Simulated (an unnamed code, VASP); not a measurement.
## NbAgO3: VASP beside the unnamed code

Wanted: the spread between two codes on one cell, functional and k mesh. The cell is taken from a series of runs on this material, whose earlier steps may have relaxed, scaled, displaced or heated it; both programs get it as it stands.

Calculated with the unnamed code; plane waves, with VASP 6.6.1 beside it; PBEsol.

## 1. Set-up

It takes space group Amm2 (No. 38, orthorhombic). The conventional cell has a = 3.910 Å, b = 5.634 Å, c = 5.640 Å, α = 90.00°, β = 90.00°, γ = 90.00°. Nb has 6 O at 1.88 to 2.12 Å nearest. Nearest to Ag lie 5 O at 2.57 to 2.70 Å. Nearest to O lie 2 Nb at 1.97 Å and 1 Ag at 2.57 Å. Nearest to O lie 2 Nb at 1.88 to 2.12 Å and 2 Ag at 2.70 Å. Farther neighbours and most contacts between anions are not listed.

Structure file:

```xyz
5
Lattice="3.9096 0.0000 0.0000 0.0000 2.8169 2.8200 0.0000 -2.8169 2.8200" Properties=species:S:1:pos:R:3 pbc="T T T"
Nb    0.0000    0.0000    5.5551
Ag    1.9548    0.0000    2.7392
O     1.9548    0.0000    0.1686
O     0.0000    1.4022    1.5039
O     0.0000   -1.4022    1.5039
```

## 2. VASP: zone-centre phonons, PBEsol

Second derivatives magnify differences that forces hide, and they need a tight electronic threshold.

Lines of VASP's logs that name or quote its potential files are left out.

INCAR reads:

```
SYSTEM = NbAgO3
PREC = Accurate
ENCUT = 600
EDIFF = 1E-08
NELM = 120
ISMEAR = 0
SIGMA = 0.01
LREAL = .FALSE.
ALGO = Normal
GGA = PS
NBANDS = 27
LASPH = .TRUE.
LORBIT = 11
LWAVE = .FALSE.
LCHARG = .FALSE.
ISIF = 2
IBRION = 8
LEPSILON = .TRUE.
GGA_COMPAT = .FALSE.
EFERMI = MIDGAP
KPAR = 2
```

POSCAR reads:

```
NbAgO3
1.0
    3.9096079786      0.0000000000      0.0000000000
    0.0000000000      2.8169093511      2.8200187352
    0.0000000000     -2.8169093511      2.8200187352
Nb Ag O
1 1 3
Direct
    0.0000000000      0.9849490731      0.9849490731
    0.5000000000      0.4856678996      0.4856678996
    0.5000000000      0.0298914656      0.0298914656
    0.0000000000      0.5155327842      0.0177697276
    0.0000000000      0.0177697276      0.5155327842
```

KPOINTS reads:

```
Automatic mesh
0
Gamma
8 8 8
0 0 0
```

PAW data sets: Nb_sv, Ag and O (PBE family, release 64).

Command:

```console
$ mpirun -np 2 vasp_std
```

Numbers of over 12 decimals in the logs are rounded to 6 here.

The log of the run:

```text
[banner, memory and clock lines left out]
running    2 mpi-ranks, on    1 nodes
 distrk:  each k-point on    1 cores,    2 groups
 distr:  one band on    1 cores,    1 groups

 POSCAR found type information on POSCAR NbAgO
 POSCAR found :  3 types and       5 ions
|                                                                             |
|               ----> ADVICE to this user running VASP <----                  |
|                                                                             |
|     You enforced a specific xc type in the INCAR file but a different       |
|     [... a line on the potential file left out ...]
|     I HOPE YOU KNOW WHAT YOU ARE DOING!                                     |
|                                                                             |

 LDA part: xc-table for (Slater+PW92), standard interpolation
 POSCAR, INCAR and KPOINTS ok, starting setup
 FFT: planning ... GRIDC
 FFT: planning ... GRID_SOFT
 FFT: planning ... GRID
 WAVECAR not read
 entering main loop
       N       E                     dE             d eps       ncg     rms          rms(c)
DAV:   1     0.436132296457E+03    0.43613E+03   -0.25228E+04  5670   0.176E+03
DAV:   2    -0.151024594961E+02   -0.45123E+03   -0.43861E+03  6855   0.515E+02
DAV:   3    -0.451273278321E+02   -0.30025E+02   -0.29590E+02  7402   0.128E+02
DAV:   4    -0.472171492895E+02   -0.20898E+01   -0.20865E+01  9998   0.297E+01
DAV:   5    -0.472349824067E+02   -0.17833E-01   -0.17824E-01  7264   0.263E+00    0.190E+01
DAV:   6    -0.395240223075E+02    0.77110E+01   -0.39253E+01  8636   0.492E+01    0.797E+00
DAV:   7    -0.392299486461E+02    0.29407E+00   -0.38790E+00  8303   0.158E+01    0.455E+00
DAV:   8    -0.391783795625E+02    0.51569E-01   -0.45567E-01  8824   0.614E+00    0.951E-01
DAV:   9    -0.391742105358E+02    0.41690E-02   -0.38740E-02  8394   0.168E+00    0.545E-01
DAV:  10    -0.391722035517E+02    0.20070E-02   -0.13568E-02  8762   0.104E+00    0.174E-01
DAV:  11    -0.391723866543E+02   -0.18310E-03   -0.15549E-03  7243   0.333E-01    0.546E-02
DAV:  12    -0.391723366288E+02    0.50025E-04   -0.21984E-04  8347   0.141E-01    0.281E-02
DAV:  13    -0.391723419435E+02   -0.53147E-05   -0.49976E-05  8200   0.607E-02    0.115E-02
DAV:  14    -0.391723429834E+02   -0.10400E-05   -0.76551E-06  8013   0.253E-02    0.353E-03
DAV:  15    -0.391723432737E+02   -0.29025E-06   -0.12128E-06  7483   0.111E-02    0.182E-03
DAV:  16    -0.391723432537E+02    0.19944E-07   -0.17195E-07  7479   0.341E-03    0.704E-04
DAV:  17    -0.391723432013E+02    0.52395E-07   -0.16303E-08  4059   0.115E-03    0.160E-04
DAV:  18    -0.391723432021E+02   -0.78444E-09   -0.27529E-09  3516   0.643E-04
   1 F= -.39172343E+02 E0= -.39172343E+02  d E =0.000000E+00
 Linear response reoptimize wavefunctions to high precision
DAV:   1    -0.391723432017E+02    0.37016E-09   -0.82434E-10  3801   0.266E-04
DAV:   2    -0.391723432018E+02   -0.77307E-10   -0.30703E-10  3474   0.177E-04
 Linear response G [H, r] |phi>, progress :
  Direction:   1
       N       E                     dE             d eps       ncg     rms
RMM:   1    -0.191666178395E+03   -0.19167E+03    0.32521E+02 12819   0.236E+02
RMM:   2    -0.157382910612E+03    0.34283E+02   -0.72070E+01  9831   0.543E+01
RMM:   3    -0.158765178955E+03   -0.13823E+01   -0.16241E+01 12511   0.148E+01
RMM:   4    -0.159147183378E+03   -0.38200E+00   -0.36968E+00 13575   0.565E+00
RMM:   5    -0.159247746864E+03   -0.10056E+00   -0.10978E+00 14049   0.253E+00
RMM:   6    -0.159257551458E+03   -0.98046E-02   -0.20928E-01 14152   0.116E+00
RMM:   7    -0.159270087187E+03   -0.12536E-01   -0.83139E-02 14179   0.554E-01
RMM:   8    -0.159268564830E+03    0.15224E-02   -0.11388E-02 14239   0.283E-01
RMM:   9    -0.159270554169E+03   -0.19893E-02   -0.11747E-02 14225   0.147E-01
RMM:  10    -0.159269865396E+03    0.68877E-03   -0.16496E-04 14131   0.834E-02
RMM:  11    -0.159270366608E+03   -0.50121E-03   -0.31314E-03 13840   0.491E-02
RMM:  12    -0.159270054412E+03    0.31220E-03    0.58090E-04 13527   0.321E-02
RMM:  13    -0.159270245376E+03   -0.19096E-03   -0.12473E-03 13193   0.225E-02
RMM:  14    -0.159270088094E+03    0.15728E-03    0.60659E-04 12928   0.174E-02
RMM:  15    -0.159270176533E+03   -0.88439E-04   -0.28772E-04 12653   0.145E-02
RMM:  16    -0.159270120489E+03    0.56045E-04    0.24445E-04 12389   0.128E-02
RMM:  17    -0.159270149810E+03   -0.29321E-04    0.13623E-05 12192   0.118E-02
RMM:  18    -0.159270137489E+03    0.12321E-04    0.27087E-04 12005   0.112E-02
RMM:  19    -0.159270146351E+03   -0.88626E-05   -0.15569E-05 11814   0.108E-02
RMM:  20    -0.159270142493E+03    0.38586E-05    0.24453E-04 11707   0.106E-02
RMM:  21    -0.159270146295E+03   -0.38023E-05   -0.10463E-04 11574   0.105E-02
 Linear response G [H, r] |phi>, progress :
  Direction:   2
[...]
RMM:   7    -0.367701804368E+00   -0.34713E-05   -0.60857E-06 21579   0.567E-03    0.474E-04
RMM:   8    -0.367701261333E+00    0.54303E-06   -0.21757E-06 22872   0.278E-03    0.280E-04
RMM:   9    -0.367701846635E+00   -0.58530E-06   -0.76912E-07 22985   0.149E-03    0.200E-04
RMM:  10    -0.367703426119E+00   -0.15795E-05   -0.34023E-07 21691   0.970E-04    0.771E-05
RMM:  11    -0.367702661589E+00    0.76453E-06   -0.17449E-07 22715   0.596E-04    0.308E-05
[...]
RMM:  17    -0.367829625544E+00   -0.29716E-07   -0.45292E-08 13751   0.201E-04    0.100E-06
RMM:  18    -0.367829625842E+00   -0.29790E-09   -0.37344E-08 13019   0.194E-04    0.860E-07
 first order change of Fermi-energy   0.67490E-01
 force on displaced ion       3 direction 3 :   0.000  -0.000  -3.517
 Born effective charge ion    3 direction 3 :   0.000   0.000  -1.713
 Linear response progress:
  Degree of freedom:  10/ 12
       N       E                     dE             d eps       ncg     rms          rms(c)
RMM:   1    -0.379013368086E+00   -0.37901E+00    0.17283E-01 32829   0.296E+00
RMM:   2    -0.364038229503E+00    0.14975E-01   -0.17271E-02 21347   0.791E-01    0.108E-01
RMM:   3    -0.365318527665E+00   -0.12803E-02   -0.24095E-03 25820   0.222E-01    0.557E-02
RMM:   4    -0.366613547703E+00   -0.12950E-02   -0.49727E-04 24799   0.105E-01    0.149E-02
RMM:   5    -0.366684057989E+00   -0.70510E-04   -0.10646E-04 30231   0.373E-02    0.395E-03
RMM:   6    -0.366681597469E+00    0.24605E-05   -0.22704E-05 33608   0.125E-02    0.134E-03
RMM:   7    -0.366683776353E+00   -0.21789E-05   -0.54321E-06 34060   0.528E-03    0.477E-04
RMM:   8    -0.366683904282E+00   -0.12793E-06   -0.19263E-06 35972   0.258E-03    0.282E-04
RMM:   9    -0.366684801349E+00   -0.89707E-06   -0.69363E-07 35943   0.143E-03    0.146E-04
RMM:  10    -0.366685671311E+00   -0.86996E-06   -0.28471E-07 35645   0.887E-04    0.451E-05
RMM:  11    -0.366685310990E+00    0.36032E-06   -0.15625E-07 36128   0.577E-04    0.389E-05
RMM:  12    -0.366685514016E+00   -0.20303E-06   -0.97323E-08 36013   0.412E-04    0.859E-06
RMM:  13    -0.366685568809E+00   -0.54793E-07   -0.76644E-08 37201   0.321E-04    0.706E-06
RMM:  14    -0.366685623442E+00   -0.54633E-07   -0.77489E-08 36016   0.270E-04    0.273E-06
RMM:  15    -0.366685653410E+00   -0.29968E-07   -0.62119E-08 35795   0.243E-04    0.694E-07
RMM:  16    -0.366685651327E+00    0.20828E-08   -0.75316E-08 35541   0.226E-04    0.113E-06
 first order change of Fermi-energy  -0.24926E-03
 force on displaced ion       4 direction 1 :  -2.648  -0.003  -0.003
 Born effective charge ion    4 direction 1 :  -1.719   0.001   0.001
 Linear response progress:
  Degree of freedom:  11/ 12
       N       E                     dE             d eps       ncg     rms          rms(c)
RMM:   1    -0.397811988264E+00   -0.39781E+00    0.82985E-02 24018   0.328E+00
RMM:   2    -0.369537974746E+00    0.28274E-01   -0.23016E-02 15592   0.100E+00    0.189E-01
RMM:   3    -0.370966927837E+00   -0.14290E-02   -0.49042E-03 18881   0.331E-01    0.118E-01
RMM:   4    -0.372083857487E+00   -0.11169E-02   -0.16251E-03 19952   0.156E-01    0.581E-02
RMM:   5    -0.372775208370E+00   -0.69135E-03   -0.42419E-04 20967   0.805E-02    0.227E-02
RMM:   6    -0.372879260675E+00   -0.10405E-03   -0.13912E-04 22157   0.400E-02    0.849E-03
RMM:   7    -0.372900344666E+00   -0.21084E-04   -0.33805E-05 23068   0.184E-02    0.406E-03
RMM:   8    -0.372896487382E+00    0.38573E-05   -0.11581E-05 23094   0.957E-03    0.135E-03
RMM:   9    -0.372891395981E+00    0.50914E-05   -0.33475E-06 23377   0.502E-03    0.641E-04
RMM:  10    -0.372893706116E+00   -0.23101E-05   -0.14267E-06 24103   0.261E-03    0.243E-04
RMM:  11    -0.372894464084E+00   -0.75797E-06   -0.45028E-07 24019   0.142E-03    0.114E-04
RMM:  12    -0.372894574886E+00   -0.11080E-06   -0.13705E-07 23995   0.850E-04    0.411E-05
RMM:  13    -0.372894700380E+00   -0.12549E-06   -0.15962E-07 24160   0.554E-04    0.333E-05
RMM:  14    -0.372894744032E+00   -0.43652E-07   -0.19055E-08 23358   0.406E-04    0.198E-05
RMM:  15    -0.372894712034E+00    0.31998E-07   -0.44968E-08 23284   0.321E-04    0.198E-05
RMM:  16    -0.372894745209E+00   -0.33175E-07   -0.96052E-09 23428   0.270E-04    0.781E-06
RMM:  17    -0.372894751381E+00   -0.61720E-08   -0.12464E-09 24501   0.238E-04    0.733E-06
 first order change of Fermi-energy  -0.18132E+00
 force on displaced ion       4 direction 2 :   0.000 -10.501  -7.295
 Born effective charge ion    4 direction 2 :   0.000  -4.112  -2.158
 Linear response progress:
  Degree of freedom:  12/ 12
       N       E                     dE             d eps       ncg     rms          rms(c)
RMM:   1    -0.394921535778E+00   -0.39492E+00    0.10108E-01 23808   0.321E+00
RMM:   2    -0.368831703975E+00    0.26090E-01   -0.21181E-02 15597   0.962E-01    0.171E-01
RMM:   3    -0.370257385696E+00   -0.14257E-02   -0.44514E-03 18767   0.314E-01    0.106E-01
RMM:   4    -0.371366895001E+00   -0.11095E-02   -0.14748E-03 19698   0.148E-01    0.519E-02
RMM:   5    -0.372042908314E+00   -0.67601E-03   -0.42047E-04 20856   0.784E-02    0.207E-02
RMM:   6    -0.372123332316E+00   -0.80424E-04   -0.12991E-04 22025   0.382E-02    0.718E-03
RMM:   7    -0.372143580506E+00   -0.20248E-04   -0.34758E-05 23085   0.175E-02    0.346E-03
RMM:   8    -0.372141607465E+00    0.19730E-05   -0.10824E-05 23010   0.901E-03    0.127E-03
RMM:   9    -0.372136750615E+00    0.48569E-05   -0.36506E-06 23479   0.481E-03    0.540E-04
RMM:  10    -0.372138474542E+00   -0.17239E-05   -0.15341E-06 24231   0.247E-03    0.263E-04
RMM:  11    -0.372139363072E+00   -0.88853E-06   -0.67629E-07 23808   0.138E-03    0.963E-05
RMM:  12    -0.372139371690E+00   -0.86184E-08   -0.35216E-07 23972   0.845E-04    0.472E-05
RMM:  13    -0.372139485736E+00   -0.11405E-06   -0.26940E-07 23708   0.563E-04    0.287E-05
RMM:  14    -0.372139541037E+00   -0.55301E-07   -0.20979E-07 23793   0.411E-04    0.136E-05
[...]
RMM:  23    -0.372139595486E+00   -0.39172E-09   -0.19550E-07 18760   0.201E-04    0.598E-07
RMM:  24    -0.372139596281E+00   -0.79484E-09   -0.19599E-07 18822   0.200E-04    0.346E-07
RMM:  25    -0.372139597356E+00   -0.10753E-08   -0.19678E-07 19131   0.199E-04    0.239E-07
RMM:  26    -0.372139597138E+00    0.21753E-09   -0.19745E-07 17605   0.199E-04    0.159E-07
RMM:  27    -0.372139597049E+00    0.89462E-10   -0.19853E-07 17344   0.198E-04    0.241E-07
RMM:  28    -0.372139597006E+00    0.42955E-10   -0.19854E-07 17255   0.198E-04    0.221E-07
RMM:  29    -0.372139596955E+00    0.50875E-10   -0.19887E-07 17115   0.198E-04    0.260E-07
RMM:  30    -0.372139596921E+00    0.33701E-10   -0.19856E-07 17052   0.198E-04    0.232E-07
 first order change of Fermi-energy  -0.14018E+00
 force on displaced ion       4 direction 3 :   0.000  -7.291  -9.463
 Born effective charge ion    4 direction 3 :   0.000  -2.296  -3.552
 Born effective charges drift removed
 Linear response finished
```

(Part 1 of 3 ends here.)

[Lines on the potential files, build, host, timing and source positions are cut from VASP's logs without a mark.]

[Logs are printed without paths, hosts, clocks, repeated set-up lines and the standing remarks that a program may print on its own settings, such as how far it seeks lower states.]

[Hosts, paths, dates, database ids (printed as entryN), source tags and the programs' standing remarks are cut or masked in the printed files.]

[VASP runs that did not converge can be left out without a line of their own.]
